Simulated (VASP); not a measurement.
# V: convergence, energy along a vibration (SMASS = -2)

V, Im-3m (no. 229), atoms displaced along the mode, 2 atoms in the cell. PBEsol, energy along a line of displacements; PAW potentials V_sv (PBE set). VASP 6.6.1.

Wanted: harmonic frequency within 1 %.

Space group without the displacement: Im-3m (no. 229); Mode: mode at H; Step along the mode (Å): 0.02.

POSCAR:
```
V
1.0
    3.0287000000      0.0000000000      0.0000000000
    0.0000000000      3.0287000000      0.0000000000
    0.0000000000      0.0000000000      3.0287000000
V
2
Direct
   -0.0132069865      0.0000000000      0.0000000000
    0.5132069865      0.5000000000      0.5000000000

    0.0100000000   0.0000000000   0.0000000000
   -0.0100000000   0.0000000000   0.0000000000
```

The series start from k mesh: 6 × 6 × 6; Cutoff (eV): 350; Step along the mode (Å): 0.02; Electronic threshold (eV): 1e-7. Each series keeps the choices made before it, and each single choice may use up half of a tolerance.

## k mesh

| k mesh | Harmonic frequency (THz) | Time (s) |
|---|---|---|
| 3 × 3 × 3 | 7.691 | 51 |
| 4 × 4 × 4 | 8.877 | 77 |
| 5 × 5 × 5 | 6.604 | 103 |
| 6 × 6 × 6 | 7.491 | 189 |
| 8 × 8 × 8 | 6.64 | 356 |
| 10 × 10 × 10 | 7.04 | 597 |
| 13 × 13 × 13 (reference) | 6.951 | 1546 |

## Cutoff (eV)

| Cutoff (eV) | Harmonic frequency (THz) | Time (s) |
|---|---|---|
| 190 | 3.278 | 669 |
| 230 | 6.751 | 752 |
| 270 | 6.993 | 665 |
| 310 | 6.956 | 1311 |
| 350 | 6.951 | 1546 |
| 400 (reference) | 7.013 | 1892 |

## Question

The rows run from the loosest to the tightest. For each series: choose the loosest value from which every tighter one stays within half of the tolerance.

## Answer

- k mesh: 13 × 13 × 13, the tightest run, since the next looser one is off by more than half of the tolerance (convergence isn't shown beyond it)
- Cutoff (eV): 400, the tightest run, since the next looser one is off by more than half of the tolerance (convergence isn't shown beyond it)

A joint check of all choices isn't shown.

## The input

INCAR:
```
GGA      = PS             # functional
PREC     = Accurate       # precision mode
ENCUT    = 400            # plane-wave cutoff, eV
EDIFF    = 1E-7           # SCF threshold, eV
ALGO     = Normal         # electronic algorithm
LREAL    = False          # projectors in reciprocal space
LASPH    = True           # aspherical terms in the spheres
ISMEAR   = 1              # smearing method
SIGMA    = 0.15           # smearing width, eV
ISYM     = 0            
LWAVE    = False          # write WAVECAR
LCHARG   = False          # write CHGCAR
IBRION   = 0              # ionic algorithm
SMASS    = -2           
POTIM    = 1              # step
NSW      = 9              # ionic steps
NELMIN   = 4            
IWAVPR   = 11           
KPAR     = 2            
ISPIN    = 2              # spin polarisation
MAGMOM   = 2 2            # initial moments
```

KPOINTS:
```
Automatic mesh
0
Gamma
  13 13 13
  0 0 0
```

Commands:
```
cat potpaw_PBE.64/V_sv/POTCAR > POTCAR
mpirun -np 2 vasp_std > vasp.out
```

Limits: NELMIN = 4 forces that many electronic steps, so a loose EDIFF looks better here than it is.

The chosen input took VASP 6.6.1 1892 s on 2 cores (Intel Xeon Platinum 8175M @ 2.50GHz (Skylake/Cascade Lake)), a shared host.

## An input that fails: POTIM multiplies the typed steps tenfold

It runs to its end, but against the unchanged starting input it is off by 622 % in the harmonic frequency.

Changes against the starting input:
```
- POTIM = 1
+ POTIM = 10
```
